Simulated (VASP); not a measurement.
# CsMg3 (Pmm2) in VASP: a series of runs

The runs below take CsMg3 through relaxation of cell and atoms, with SCAN, optB88-vdW, vdW-DF-cx.

Everything below comes from runs of VASP 6.6.1. Logs are shortened: lines on timing, memory, paths and dates and some standing lists are left out, and cuts for length are marked.

**1. The structure**

Symmetry: Pmm2, No. 25, orthorhombic system. Conventional cell: a = 3.753 Å, b = 4.901 Å, c = 8.435 Å, α = 90.00°, β = 90.00°, γ = 90.00°. Cs (site symmetry mm2) has 2 Cs at 3.75 Å and 6 Mg at 4.05 to 4.09 Å as nearest neighbours. Around Mg (site symmetry mm2) lie 6 Mg at 3.15 to 3.17 Å. Mg (site symmetry mm2) has 4 Mg at 3.05 to 3.15 Å as nearest neighbours. Mg (site symmetry mm2) has 6 Mg at 3.05 to 3.17 Å as nearest neighbours.

The cell comes from a database or a generator and needn't be the stable form of this composition.

**2. Relaxation of cell and atoms, SCAN**

The input, INCAR:

```
SYSTEM = CsMg3
PREC = Accurate
ENCUT = 600
EDIFF = 1E-7
ISMEAR = -1
SIGMA = 0.05
LREAL = .False.
LASPH = .True.
NELM = 60
ALGO = Normal
ISIF = 3
LWAVE = .False.
LCHARG = .False.
METAGGA = SCAN
LMIXTAU = .True.
IBRION = 2
NSW = 60
EDIFFG = -0.02
```

The input, KPOINTS:

```
Automatic mesh
0
Gamma
  5 5 3
  0 0 0
```

The input, POSCAR:

```
CsMg3
1.0
    3.7526040000      0.0000000000      0.0000000000
    0.0000000000      4.9007570000      0.0000000000
    0.0000000000      0.0000000000      8.4345170000
Cs Mg
1 3
Direct
    0.5000000000      0.0000000000      0.1375930000
    0.5000000000      0.5000000000      0.7490380000
    0.0000000000      0.5000000000      0.4491800000
    0.0000000000      0.0000000000      0.6641890000
```

Potentials or basis: VASP PAW PBE potentials, release 64 (Cs_sv, Mg).

Command:

```bash
$ cat potpaw_PBE.64/Cs_sv/POTCAR potpaw_PBE.64/Mg/POTCAR > POTCAR
$ mpirun -np 1 vasp_std > vasp.out
```

OUTCAR:

```text
SYSTEM = CsMg3
   PREC = Accurate
   ENCUT = 600
   EDIFF = 1E-7
   ISMEAR = -1
   LREAL = .False.
   LASPH = .True.
   NELM = 60
   ISIF = 3
   METAGGA = SCAN
   IBRION = 2
   NSW = 60
   EDIFFG = -0.02

 ion  position               nearest neighbor table
   1  0.500  0.000  0.138-
   2  0.500  0.500  0.749-   3 3.15   3 3.15   4 3.17   4 3.17   4 3.17   4 3.17
   3  0.000  0.500  0.449-   4 3.05   4 3.05   2 3.15   2 3.15
   4  0.000  0.000  0.664-   3 3.05   3 3.05   2 3.17   2 3.17   2 3.17   2 3.17

  LATTYP: Found a simple orthorhombic cell.
 ALAT       =     3.7526040000
 B/A-ratio  =     1.3059616735
 C/A-ratio  =     2.2476437695

  Lattice vectors:

 A1 = (   3.7526040000,   0.0000000000,   0.0000000000)
 A2 = (   0.0000000000,   4.9007570000,   0.0000000000)
 A3 = (   0.0000000000,   0.0000000000,   8.4345170000)

Analysis of symmetry for initial positions (statically):
=====================================================================
 Subroutine PRICEL returns:
 Original cell was already a primitive cell.

 Routine SETGRP: Setting up the symmetry group for a
 simple orthorhombic supercell.

 Subroutine GETGRP returns: Found  4 space group operations
 (whereof  4 operations were pure point group operations)
 out of a pool of  8 trial point group operations.

The static configuration has the point symmetry C_2v.

Analysis of symmetry for dynamics (positions and initial velocities):
=====================================================================
 Subroutine PRICEL returns:
 Original cell was already a primitive cell.

 Routine SETGRP: Setting up the symmetry group for a
 simple orthorhombic supercell.

 Subroutine GETGRP returns: Found  4 space group operations
 (whereof  4 operations were pure point group operations)
 out of a pool of  8 trial point group operations.

The dynamic configuration has the point symmetry C_2v.

 Subroutine INISYM returns: Found  4 space group operations
 (whereof  4 operations are pure point group operations),
 and found     1 'primitive' translations

----------------------------------------------------------------------------------------

                                     Primitive cell

  volume of cell :     155.1158

  direct lattice vectors                    reciprocal lattice vectors
     3.752604000  0.000000000  0.000000000     0.266481622  0.000000000  0.000000000
     0.000000000  4.900757000  0.000000000     0.000000000  0.204050109  0.000000000
     0.000000000  0.000000000  8.434517000     0.000000000  0.000000000  0.118560434

  length of vectors
     3.752604000  4.900757000  8.434517000     0.266481622  0.204050109  0.118560434

  position of ions in fractional coordinates (direct lattice)
     0.500000000  0.000000000  0.137593000
     0.500000000  0.500000000  0.749038000
     0.000000000  0.500000000  0.449180000
     0.000000000  0.000000000  0.664189000

  ion indices of the primitive-cell ions
   primitive index   ion index
                 1           1
                 2           2
                 3           3
                 4           4

----------------------------------------------------------------------------------------

 KPOINTS: Automatic mesh

Automatic generation of k-mesh.
 Grid dimensions read from file:
 generate k-points for:    5    5    3

 Generating k-lattice:

  Cartesian coordinates                     Fractional coordinates (reciprocal lattice)
     0.053296324  0.000000000  0.000000000     0.200000000  0.000000000  0.000000000
     0.000000000  0.040810022  0.000000000     0.000000000  0.200000000  0.000000000
     0.000000000  0.000000000  0.039520145     0.000000000  0.000000000  0.333333333

  Length of vectors
     0.053296324  0.040810022  0.039520145

  Shift w.r.t. Gamma in fractional coordinates (k-lattice)
     0.000000000  0.000000000  0.000000000

 Subroutine IBZKPT returns following result:
 ===========================================

 Found     18 irreducible k-points:

 Following reciprocal coordinates:
            Coordinates               Weight
  0.000000  0.000000  0.000000      1.000000
  0.200000  0.000000  0.000000      2.000000
  0.400000  0.000000  0.000000      2.000000
  0.000000  0.200000  0.000000      2.000000
  0.200000  0.200000  0.000000      4.000000
  0.400000  0.200000  0.000000      4.000000
[... 10 lines left out ...]
  0.200000  0.400000  0.333333      8.000000
  0.400000  0.400000  0.333333      8.000000
   k-points           NKPTS =     18   k-points in BZ     NKDIM =     18   number of bands    NBANDS=     11
   number of dos      NEDOS =    301   number of ions     NIONS =      4
   total plane-waves  NPLWV =  84000
   dimension x,y,z NGX =    30 NGY =   40 NGZ =   70
   dimension x,y,z NGXF=    60 NGYF=   80 NGZF=  140
   ions per type =               1   3
   NGX,Y,Z   is equivalent  to a cutoff of  13.29, 13.57, 13.80 a.u.
   NGXF,Y,Z  is equivalent  to a cutoff of  26.58, 27.14, 27.59 a.u.
 SYSTEM =  CsMg3
   PREC   = accura    normal or accurate (medium, high low for compatibility)
   ISTART =      0    job   : 0-new  1-cont  2-samecut
   ICHARG =      2    charge: 1-file 2-atom 10-const
   ISPIN  =      1    spin polarized calculation?
   LNONCOLLINEAR =      F non collinear calculations
   LSORBIT =      F    spin-orbit coupling
   LASPH  =      T    aspherical Exc in radial PAW
   ENCUT  =  600.0 eV  44.10 Ry    6.64 a.u.   7.49  9.79 16.85*2*pi/ulx,y,z
   NELM   =     60;   NELMIN=  2; NELMDL= -5     # of ELM steps
   EDIFF  = 0.1E-06   stopping-criterion for ELM
   LREAL  =      F    real-space projection
   EDIFFG = -.2E-01   stopping-criterion for IOM
   NSW    =     60    number of steps for IOM
   IBRION =      2    ionic relax: 0-MD 1-quasi-New 2-CG
   NFREE  =      1    steps in history (QN), initial steepest desc. (CG)
   ISIF   =      3    stress and relaxation
   ISYM   =      2    0-nonsym 1-usesym 2-fastsym
   POTIM  = 0.5000    time-step for ionic-motion
   TEBEG  =    0.0;   TEEND  =   0.0 temperature during run
   PSTRESS=    0.0 pullay stress
   NELECT =      15.0000    total number of electrons
   NUPDOWN=      -1.0000    fix difference up-down
   EMIN   =  10.00;   EMAX   =-10.00  energy-range for DOS
   EFERMI =   0.00;   METHOD = LEGACY
   ISMEAR =    -1;   SIGMA  =   0.05  broadening in eV -4-tet -1-fermi 0-gaus
   EFERMI_NEDOS =   21; number of points for ismear=-14 and -15
   IALGO  =     38    algorithm
   IMIX   =      4    mixing-type and parameters
     AMIX     =   0.40;   BMIX     =  1.00
     AMIX_MAG =   1.60;   BMIX_MAG =  1.00
  volume/ion in A,a.u.               =      38.78       261.69
  Fermi-wavevector in a.u.,A,eV,Ry     =   0.751427  1.419990  7.682419  0.564642
  Thomas-Fermi vector in A             =   1.848405
   LORBIT       =      0    0 simple, 1 ext, 2 COOP (PROOUT), +10 PAW based schemes
   METAGGA = SCAN    functional components
   LHFCALC =     F    Hartree Fock is set to
   AEXX    =    0.0000 exact exchange contribution
   IVDW    =     0    specifies the selected vdW correction
   LEPSILON=     F    determine dielectric tensor
   LRPA    =     F    only Hartree local field effects (RPA)
 conjugate gradient relaxation of ions
 non-spin polarized calculation
  energy-cutoff  :      600.00
  volume of cell :      155.12
 maximum number of plane-waves:      5208
 NGX is ok and might be reduce to    30
   NGX = 15   NGY = 19   NGZ = 33

--------------------------------------- Ionic step        1  -------------------------------------------

 number of electron      14.9999999 magnetization

 Free energy of the ion-electron system (eV)
  ---------------------------------------------------
  ext. energy  EPLUGINS =         0.00000000
  ---------------------------------------------------
  free energy    TOTEN  =       -51.64907873 eV

  energy without entropy =      -51.62457884  energy(sigma->0) =      -51.63682879

------------------------ aborting loop because EDIFF is reached ----------------------------------------

  FORCE on cell =-STRESS in cart. coord.  units (eV):
  Direction    XX          YY          ZZ          XY          YZ          ZX
  --------------------------------------------------------------------------------------
  -------------------------------------------------------------------------------------
  Total       -1.4725262      0.5925025      0.0561756      0.0000000      0.0000000      0.0000000
  in kB      -15.2095895      6.1199047      0.5802331      0.0000000      0.0000000      0.0000000
  external PRESSURE =      -2.8364839 kB  Pullay stress =       0.0000000 kB

 VOLUME and BASIS-vectors are now :
 -----------------------------------------------------------------------------
  energy-cutoff  :      600.00
  volume of cell :      155.12
      direct lattice vectors                 reciprocal lattice vectors
     3.752604000  0.000000000  0.000000000     0.266481622  0.000000000  0.000000000
     0.000000000  4.900757000  0.000000000     0.000000000  0.204050109  0.000000000
     0.000000000  0.000000000  8.434517000     0.000000000  0.000000000  0.118560434
[... 77 lines left out ...]
 POSITION                                       TOTAL-FORCE (eV/Angst)
 -----------------------------------------------------------------------------------
      1.79584      0.00000      1.16175         0.000000      0.000000     -0.016276
      1.79584      2.49266      6.31758         0.000000      0.000000      0.001631
      0.00000      2.49266      3.79872         0.000000      0.000000      0.011417
      0.00000      0.00000      5.61858         0.000000      0.000000      0.003229
 -----------------------------------------------------------------------------------
    total drift:                                0.000000     -0.000000      0.006058

  FREE ENERGIE OF THE ION-ELECTRON SYSTEM (eV)
  ---------------------------------------------------
  free  energy   TOTEN  =       -51.6930635940 eV

  energy  without entropy=      -51.6711693847  energy(sigma->0) =      -51.68211649

--------------------------------------- Ionic step        4  -------------------------------------------

 number of electron      14.9999999 magnetization

 Free energy of the ion-electron system (eV)
  ---------------------------------------------------
  ext. energy  EPLUGINS =         0.00000000
  ---------------------------------------------------
  free energy    TOTEN  =       -51.69337606 eV

  energy without entropy =      -51.67184087  energy(sigma->0) =      -51.68260847

 E-fermi :   1.6528     XC(G=0):  -7.8120

 val. band max:        1.6075001133   @ k =   0.0000   0.2000   0.3333
 cond. band min:       1.6733577390   @ k =   0.4000   0.2000   0.3333
 fundamental gap:      0.0658576257
 Fermi energy:         1.6527534292

 k-point     1 :       0.0000    0.0000    0.0000
  band No.  band energies     occupation
      1     -22.7267      2.00000
      2      -9.0768      2.00000
      3      -9.0179      2.00000
      4      -8.0661      2.00000
      5      -4.1122      2.00000
      6      -0.7788      2.00000
      7       0.4752      2.00000
      8       1.5487      1.77827
      9       2.5243      0.00000
     10       3.6576      0.00000
     11       3.8221      0.00000

 k-point     2 :       0.2000    0.0000    0.0000
  band No.  band energies     occupation
      1     -22.6255      2.00000
      2      -8.9564      2.00000
      3      -8.9287      2.00000
      4      -8.9096      2.00000
      5      -3.6171      2.00000
      6      -0.3813      2.00000
      7       1.0237      1.99999
      8       1.9822      0.00275
      9       2.9382      0.00000
     10       3.4925      0.00000
     11       4.0832      0.00000
[... 244 lines left out ...]
 POSITION                                       TOTAL-FORCE (eV/Angst)
 -----------------------------------------------------------------------------------
      1.78800      0.00000      1.16187         0.000000      0.000000     -0.016615
      1.78800      2.49678      6.31756         0.000000      0.000000      0.012507
      0.00000      2.49678      3.79970         0.000000      0.000000      0.005476
      0.00000      0.00000      5.62019         0.000000      0.000000     -0.001367
 -----------------------------------------------------------------------------------
    total drift:                                0.000000     -0.000000      0.005892

  FREE ENERGIE OF THE ION-ELECTRON SYSTEM (eV)
  ---------------------------------------------------
  free  energy   TOTEN  =       -51.6933760635 eV

  energy  without entropy=      -51.6718408724  energy(sigma->0) =      -51.68260847

 reached required accuracy - stopping structural energy minimisation
```

It took 7.6 min on 1 thread of Intel Xeon 6975P-C (Granite Rapids), shared host; peak memory 0.34 GiB.

Results:

```
Free energy                            : -51.6934 eV
Relaxed volume                         : 37.72 Å³/atom
Relaxed cell                           : a = 3.576 Å, b = 4.994 Å, c = 8.450 Å, α = 90.00°, β = 90.00°, γ = 90.00°
Space group after relaxing (to 0.05 Å) : Pmm2 (No. 25)
Energy gained by relaxing              : 11.1 meV/atom
Ionic steps                            : 4
Pressure after relaxing                : 0.0 GPa
Largest force after relaxing           : 0.017 eV/Å
Band gap on the k mesh                 : none (metal or under the smearing width)
```

Forces in eV/Å, atoms in the order of the input:
```
Cs   0.000  0.000 -0.017
Mg   0.000  0.000  0.013
Mg   0.000  0.000  0.005
Mg   0.000  0.000 -0.001
```

Step by step:
```csv
step,energy change (eV),largest force (eV/Å),pressure (GPa),volume (Å³)
1,0.0000,0.0903,-0.28,155.12
2,-0.0262,0.0564,-0.21,153.55
3,-0.0440,0.0163,-0.06,151.27
4,-0.0443,0.0166,-0.03,150.89
```

Final structure:
```
CELL_PARAMETERS angstrom
3.57600 0.00000 0.00000
0.00000 4.99356 0.00000
0.00000 0.00000 8.44966
ATOMIC_POSITIONS crystal
Cs 0.50000 0.00000 0.13751
Mg 0.50000 0.50000 0.74767
Mg 0.00000 0.50000 0.44969
Mg 0.00000 0.00000 0.66514
```

Caveat: the PAW data sets were made with another functional, which shifts forces and pressure a little. The run has no spin-orbit coupling, so splittings on Cs are missing.

(Continued in part 2 of 2.)
